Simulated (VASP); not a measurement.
**Relaxed cell of CdO (Monteponite): a test of cutoff and mesh**

Aim: test the relaxed volume of CdO (Monteponite) against cutoff and mesh. The starting structure is a measured crystal structure from the Crystallography Open Database. The first relaxation on each setting starts from this cell expanded by 3 % in volume.

Calculated with VASP 6.6.1; Kohn-Sham DFT with plane waves and PAW; PBEsol.

### 1. The starting structure

Symmetry: Fm-3m, No. 225, cubic system. The conventional cell has a = 4.695 Å, b = 4.695 Å, c = 4.695 Å, α = 90.00°, β = 90.00°, γ = 90.00°. Nearest to Cd lie 6 O at 2.35 Å. Nearest to O lie 6 Cd at 2.35 Å. Farther neighbours and most contacts between anions are not listed.

Structure file:

```cif
data_structure
_symmetry_space_group_name_H-M 'P 1'
_symmetry_Int_Tables_number 1
_cell_length_a 3.3201
_cell_length_b 3.3201
_cell_length_c 3.3201
_cell_angle_alpha 60.000
_cell_angle_beta 60.000
_cell_angle_gamma 60.000
_cell_volume 25.88
loop_
_atom_site_label
_atom_site_type_symbol
_atom_site_fract_x
_atom_site_fract_y
_atom_site_fract_z
_atom_site_occupancy
Cd1 Cd 0.00000 0.00000 0.00000 1
O2 O 0.50000 0.50000 0.50000 1
```

### 2. Reference relaxation

This run starts from the cell of an earlier relaxation, which isn't shown; the restart sets up the plane waves anew.

The input, INCAR:

```
SYSTEM = CdO
PREC = Accurate
ENCUT = 520
EDIFF = 1E-06
NELM = 100
ISMEAR = 0
SIGMA = 0.05
LREAL = .FALSE.
ALGO = Normal
GGA = PS
NBANDS = 15
LORBIT = 11
LWAVE = .FALSE.
LCHARG = .FALSE.
KPAR = 4
IBRION = 2
NSW = 50
ISIF = 3
EDIFFG = -0.006
```

The input, POSCAR:

```
CdO
1.0
    0.0000000000      2.3535808075      2.3535808075
    2.3535808075      0.0000000000      2.3535808075
    2.3535808075      2.3535808075      0.0000000000
Cd O
1 1
Direct
    0.0000000000      0.0000000000      0.0000000000
    0.5000000000      0.5000000000      0.5000000000
```

The input, KPOINTS:

```
Automatic mesh
0
Gamma
12 12 12
0 0 0
```

PAW data sets: Cd and O (PBE family, release 64).

Launch:

```bash
$ mpirun -np 4 vasp_std
```

The log of the run:

```text
[banner, memory and clock lines left out]
running    4 mpi-ranks, on    1 nodes
 distrk:  each k-point on    1 cores,    4 groups
 distr:  one band on    1 cores,    1 groups

 POSCAR found type information on POSCAR CdO
 POSCAR found :  2 types and       2 ions
|                                                                             |
|               ----> ADVICE to this user running VASP <----                  |
|                                                                             |
|     You enforced a specific xc type in the INCAR file but a different       |
|     [... a line on the potential file left out ...]
|     I HOPE YOU KNOW WHAT YOU ARE DOING!                                     |
|                                                                             |

 LDA part: xc-table for (Slater+PW92), standard interpolation
 POSCAR, INCAR and KPOINTS ok, starting setup
 FFT: planning ... GRIDC
 FFT: planning ... GRID_SOFT
 FFT: planning ... GRID
 WAVECAR not read
 entering main loop
       N       E                     dE             d eps       ncg     rms          rms(c)
DAV:   1     0.112440072011E+03    0.11244E+03   -0.10530E+04  2296   0.123E+03
DAV:   2    -0.659245931006E+01   -0.11903E+03   -0.10957E+03  2433   0.298E+02
DAV:   3    -0.100665480603E+02   -0.34741E+01   -0.34674E+01  2510   0.559E+01
DAV:   4    -0.100751411616E+02   -0.85931E-02   -0.85930E-02  2699   0.276E+00
DAV:   5    -0.100751649040E+02   -0.23742E-04   -0.23742E-04  2713   0.128E-01    0.988E+00
DAV:   6    -0.857580717972E+01    0.14994E+01   -0.44168E+00  2959   0.381E+01    0.896E+00
DAV:   7    -0.852895671148E+01    0.46850E-01   -0.59957E-01  2237   0.778E+00    0.470E+00
DAV:   8    -0.850793070595E+01    0.21026E-01   -0.10989E-01  2244   0.298E+00    0.646E-01
DAV:   9    -0.850403172939E+01    0.38990E-02   -0.79286E-03  2503   0.928E-01    0.132E-01
DAV:  10    -0.850400054472E+01    0.31185E-04   -0.11033E-03  2272   0.331E-01    0.505E-02
DAV:  11    -0.850402382414E+01   -0.23279E-04   -0.44749E-05  2657   0.691E-02    0.121E-02
DAV:  12    -0.850402144024E+01    0.23839E-05   -0.64590E-06  2523   0.335E-02    0.367E-03
DAV:  13    -0.850402134573E+01    0.94507E-07   -0.33767E-07  1318   0.663E-03
   1 F= -.85040213E+01 E0= -.85039783E+01  d E =-.850402E+01
 curvature:   0.00 expect dE= 0.000E+00 dE for cont linesearch  0.000E+00
 trial: gam= 0.00000 g(F)=  0.260E-59 g(S)=  0.168E-05 ort = 0.000E+00 (trialstep = 0.100E+01)
 search vector abs. value=  0.168E-05
 reached required accuracy - stopping structural energy minimisation
```

Run time: 8.8 s. Hardware: 4 MPI ranks of Intel Xeon 6975P-C (Granite Rapids), shared host; peak memory 0.65 GiB.

Lines that name or quote the potential files are left out of all logs, and their timing lines are given in words.

OUTCAR, selected parts (step 2):

```text
ion  position               nearest neighbor table
   1  0.000  0.000  0.000-   2 2.35   2 2.35   2 2.35   2 2.35   2 2.35   2 2.35
   2  0.500  0.500  0.500-   1 2.35   1 2.35   1 2.35   1 2.35   1 2.35   1 2.35

  LATTYP: Found a face centered cubic cell.
 ALAT       =     4.7071616150

 Subroutine GETGRP returns: Found 48 space group operations
 (whereof 48 operations were pure point group operations)

The static configuration has the point symmetry O_h .

 Found     72 irreducible k-points:

   k-points           NKPTS =     72   k-points in BZ     NKDIM =     72   number of bands    NBANDS=     15

   dimension x,y,z NGX =    28 NGY =   28 NGZ =   28
   dimension x,y,z NGXF=    56 NGYF=   56 NGZF=   56

   ENCUT  =  520.0 eV  38.22 Ry    6.18 a.u.   6.19  6.19  6.19*2*pi/ulx,y,z

   NELECT =      18.0000    total number of electrons

 k-points in reciprocal lattice and weights: Automatic mesh
   0.00000000  0.00000000  0.00000000       0.001
   0.08333333  0.00000000  0.00000000       0.005
   0.16666667  0.00000000  0.00000000       0.005
   0.25000000  0.00000000  0.00000000       0.005
   0.33333333  0.00000000  0.00000000       0.005
   0.41666667  0.00000000  0.00000000       0.005
   0.50000000  0.00000000  0.00000000       0.002
   0.08333333  0.08333333  0.00000000       0.003
   0.16666667  0.08333333  0.00000000       0.014
[...]
-0.33333333  0.50000000  0.16666667       0.007
  -0.25000000  0.50000000  0.25000000       0.003

 average (electrostatic) potential at core
       1 -37.6252       2 -72.0626

 E-fermi :   1.8856

 k-point     1 :       0.0000    0.0000    0.0000
  band No.  band energies     occupation
    ...
      6      -4.5132      2.00000
      7       0.4937      2.00000
      8       0.4937      2.00000
      9       0.4937      2.00000
     10       1.2932      2.00000
     11      16.5945      0.00000
     12      18.6819      0.00000
     13      18.6819      0.00000
     14      18.6819      0.00000
     15      19.8242      0.00000

 k-point     2 :       0.0833    0.0000    0.0000
  band No.  band energies     occupation
    ...
      5      -4.5642      2.00000
      6      -4.5642      2.00000
      7      -0.2413      2.00000
      8       0.5917      2.00000
      9       0.5917      2.00000
     10       2.1266      0.00000
     11      15.6678      0.00000
     12      18.0666      0.00000
     13      18.0666      0.00000
     14      18.1365      0.00000
    ...

 k-point     3 :       0.1667    0.0000    0.0000
  band No.  band energies     occupation
    ...
      5      -4.6014      2.00000
      6      -4.6014      2.00000
      7      -1.0768      2.00000
      8       0.8504      2.00000
      9       0.8504      2.00000
     10       3.2692      0.00000
     11      13.7760      0.00000
     12      16.8404      0.00000
     13      16.8404      0.00000
     14      18.0965      0.00000
    ...

  Total       -0.0048217     -0.0048217     -0.0048217     -0.0000000      0.0000000     -0.0000000
  in kB       -0.2962755     -0.2962755     -0.2962755     -0.0000000      0.0000000     -0.0000000
  external PRESSURE =      -0.2962755 kB  Pullay stress =       0.0000000 kB

  energy-cutoff  :      520.00
  volume of cell :       26.07
      direct lattice vectors                 reciprocal lattice vectors
     0.000000000  2.353580808  2.353580808    -0.212442249  0.212442249  0.212442249
     2.353580808  0.000000000  2.353580808     0.212442249 -0.212442249  0.212442249
     2.353580808  2.353580808  0.000000000     0.212442249  0.212442249 -0.212442249

 POSITION                                       TOTAL-FORCE (eV/Angst)
 -----------------------------------------------------------------------------------
      0.00000      0.00000      0.00000         0.000000      0.000000      0.000000
      2.35358      2.35358      2.35358        -0.000000     -0.000000     -0.000000
 -----------------------------------------------------------------------------------
    total drift:                                0.000000      0.000000      0.000000

  FREE ENERGIE OF THE ION-ELECTRON SYSTEM (eV)
  ---------------------------------------------------
  free  energy   TOTEN  =        -8.5040213457 eV

  energy  without entropy=       -8.5039353132  energy(sigma->0) =       -8.50397833

 reached required accuracy - stopping structural energy minimisation

 total charge
# of ion       s       p       d       tot
------------------------------------------
    1        0.339   0.260   9.645  10.244
    2        1.569   3.334   0.000   4.903
--------------------------------------------------
tot          1.908   3.594   9.645  15.147

[... 3 further parts left out ...]
```

CONTCAR:

```
CdO
   1.00000000000000
     0.0000000000000000    2.3535808075000002    2.3535808075000002
     2.3535808075000002    0.0000000000000000    2.3535808075000002
     2.3535808075000002    2.3535808075000002    0.0000000000000000
  Cd              O
     1     1
Direct
     0.0000000000000000    0.0000000000000000    0.0000000000000000
     0.5000000000000000    0.5000000000000000    0.5000000000000000
```

The PAW data sets were made with PBE, which is usual practice but a small mismatch for other functionals. The run keeps the 48 symmetry operations of its start, so it cannot find a distortion of lower symmetry.

The reference relaxation ends at 13.037 Å³ an atom.

### 3. Relaxation with a cutoff of 400 eV

Against step 2 the input has ENCUT = 400. This run starts from the cell of an earlier relaxation, which isn't shown; the restart sets up the plane waves anew.

INCAR, as its differences from that of step 2:

```diff
@@ -2,3 +2,3 @@
 PREC = Accurate
-ENCUT = 520
+ENCUT = 400
 EDIFF = 1E-06
```

The input, POSCAR:

```
CdO
1.0
    0.0000000000      2.3352044944      2.3352044944
    2.3352044944      0.0000000000      2.3352044944
    2.3352044944      2.3352044944      0.0000000000
Cd O
1 1
Direct
    0.0000000000      0.0000000000      0.0000000000
    0.5000000000      0.5000000000      0.5000000000
```

KPOINTS is that of step 2.

Launch:

```bash
$ mpirun -np 4 vasp_std
```

The log of the run:

```text
[banner, memory and clock lines left out]
running    4 mpi-ranks, on    1 nodes
[...]
[... a notice as in an earlier step ...]

 LDA part: xc-table for (Slater+PW92), standard interpolation
 POSCAR, INCAR and KPOINTS ok, starting setup
[...]
entering main loop
       N       E                     dE             d eps       ncg     rms          rms(c)
DAV:   1     0.933365227358E+02    0.93337E+02   -0.91536E+03  2368   0.101E+03
DAV:   2    -0.748482640941E+01   -0.10082E+03   -0.93172E+02  2454   0.269E+02
DAV:   3    -0.100391049408E+02   -0.25543E+01   -0.25509E+01  2601   0.476E+01
DAV:   4    -0.100438892525E+02   -0.47843E-02   -0.47842E-02  2615   0.205E+00
[...]
DAV:  11    -0.850674374646E+01   -0.24166E-04   -0.52033E-05  2608   0.733E-02    0.180E-02
DAV:  12    -0.850674056834E+01    0.31781E-05   -0.96536E-06  2335   0.392E-02    0.411E-03
DAV:  13    -0.850674046662E+01    0.10172E-06   -0.52417E-07  1283   0.711E-03
   1 F= -.85067405E+01 E0= -.85066975E+01  d E =-.850674E+01
[...]
DAV:   5    -0.850641099244E+01    0.10733E-03   -0.77837E-05  2286   0.101E-01    0.168E-02
DAV:   6    -0.850641312400E+01   -0.21316E-05   -0.85189E-06  2482   0.312E-02    0.107E-02
DAV:   7    -0.850641290001E+01    0.22399E-06   -0.46069E-07  1192   0.755E-03
   2 F= -.85064129E+01 E0= -.85063702E+01  d E =0.327567E-03
 trial-energy change:    0.000328  1 .order    0.000317   -0.002975    0.003608
 step:   0.4494(harm=  0.4519)  dis= 0.00000  next Energy=    -8.507408 (dE=-0.668E-03)
[...]
N       E                     dE             d eps       ncg     rms          rms(c)
DAV:   1    -0.851849231211E+01   -0.12079E-01   -0.20682E-01  2279   0.630E+00    0.745E-01
DAV:   2    -0.850850971282E+01    0.99826E-02   -0.21969E-02  2314   0.200E+00    0.251E-01
DAV:   3    -0.850755823659E+01    0.95148E-03   -0.18712E-03  2517   0.840E-01    0.260E-01
DAV:   4    -0.850744976909E+01    0.10847E-03   -0.17803E-04  2349   0.129E-01    0.151E-01
DAV:   5    -0.850740623374E+01    0.43535E-04   -0.22879E-05  2272   0.571E-02    0.120E-02
DAV:   6    -0.850740589771E+01    0.33603E-06   -0.30412E-06  2322   0.185E-02
   3 F= -.85074059E+01 E0= -.85073630E+01  d E =-.665431E-03
[...]
reached required accuracy - stopping structural energy minimisation
```

The job ended after 8 s (4 MPI ranks; peak memory 0.57 GiB).

OUTCAR, selected parts (step 3):

```text
  Total        0.0033347      0.0033347      0.0033347      0.0000000      0.0000000      0.0000000
  in kB        0.2111703      0.2111703      0.2111703      0.0000000      0.0000000      0.0000000
  external PRESSURE =       0.2111703 kB  Pullay stress =       0.0000000 kB

 POSITION                                       TOTAL-FORCE (eV/Angst)
 -----------------------------------------------------------------------------------
      0.00000      0.00000      0.00000        -0.000000      0.000000      0.000000
      2.33007      2.33007      2.33007         0.000000      0.000000     -0.000000
 -----------------------------------------------------------------------------------
    total drift:                                0.000000     -0.000000     -0.000000

  FREE ENERGIE OF THE ION-ELECTRON SYSTEM (eV)
  ---------------------------------------------------
  free  energy   TOTEN  =        -8.5074058977 eV

  energy  without entropy=       -8.5073201641  energy(sigma->0) =       -8.50736303

[... 2 parts as in an earlier step ...]

[... 2 further parts left out ...]
[key lines of the parts left out:]
E-fermi :   2.1731
```

With a cutoff of 400 eV the cell ends at 12.650 Å³ an atom, -2.97 % from the reference.

### 4. Relaxation with a 7×7×7 mesh

Against step 2 the input has a 7×7×7 mesh. This run starts from the cell of an earlier relaxation, which isn't shown; the restart sets up the plane waves anew.

INCAR, as its differences from that of step 3:

```diff
@@ -2,3 +2,3 @@
 PREC = Accurate
-ENCUT = 400
+ENCUT = 520
 EDIFF = 1E-06
```

The input, POSCAR:

```
CdO
1.0
    0.0000000000      2.3537461715      2.3537461715
    2.3537461715      0.0000000000      2.3537461715
    2.3537461715      2.3537461715      0.0000000000
Cd O
1 1
Direct
    0.0000000000      0.0000000000      0.0000000000
    0.5000000000      0.5000000000      0.5000000000
```

The input, KPOINTS:

```
Automatic mesh
0
Gamma
7 7 7
0 0 0
```

Launch:

```bash
$ mpirun -np 4 vasp_std
```

The log of the run:

```text
[... set-up lines as in an earlier step ...]
 entering main loop
       N       E                     dE             d eps       ncg     rms          rms(c)
DAV:   1     0.118046315160E+03    0.11805E+03   -0.10455E+04   624   0.122E+03
DAV:   2    -0.644019711741E+01   -0.12449E+03   -0.11479E+03   684   0.299E+02
DAV:   3    -0.100668206481E+02   -0.36266E+01   -0.36216E+01   684   0.565E+01
DAV:   4    -0.100750569641E+02   -0.82363E-02   -0.82362E-02   761   0.275E+00
[...]
DAV:  11    -0.850488058638E+01   -0.22965E-04   -0.45035E-05   705   0.677E-02    0.123E-02
DAV:  12    -0.850487821906E+01    0.23673E-05   -0.62295E-06   663   0.328E-02    0.390E-03
DAV:  13    -0.850487812007E+01    0.98988E-07   -0.35367E-07   363   0.672E-03
   1 F= -.85048781E+01 E0= -.85046430E+01  d E =-.850488E+01
[...]
reached required accuracy - stopping structural energy minimisation
```

Wall time 4 s (4 MPI ranks); peak memory 0.59 GiB.

From OUTCAR (step 4):

```text
  Total       -0.0041307     -0.0041307     -0.0041307      0.0000000      0.0000000     -0.0000000
  in kB       -0.2537626     -0.2537626     -0.2537626      0.0000000      0.0000000     -0.0000000
  external PRESSURE =      -0.2537626 kB  Pullay stress =       0.0000000 kB

 POSITION                                       TOTAL-FORCE (eV/Angst)
 -----------------------------------------------------------------------------------
      0.00000      0.00000      0.00000        -0.000000      0.000000     -0.000000
      2.35375      2.35375      2.35375         0.000000     -0.000000      0.000000
 -----------------------------------------------------------------------------------
    total drift:                                0.000000      0.000000      0.000000

  FREE ENERGIE OF THE ION-ELECTRON SYSTEM (eV)
  ---------------------------------------------------
  free  energy   TOTEN  =        -8.5048781201 eV

  energy  without entropy=       -8.5044079713  energy(sigma->0) =       -8.50464305

[... 1 part as in an earlier step ...]

[... 3 further parts left out ...]
[key lines of the parts left out:]
E-fermi :   1.8287
```

With a 7×7×7 mesh the cell ends at 13.040 Å³ an atom, +0.02 % from the reference.

[end of part 1 of 2]

[Lines on the potential files, build, host, timing and source positions are cut from VASP's logs without a mark.]

[Logs are printed without paths, hosts, clocks, repeated set-up lines and the standing remarks that a program may print on its own settings, such as how far it seeks lower states.]

[Hosts, paths, dates, database ids (printed as entryN), source tags and the programs' standing remarks are cut or masked in the printed files.]
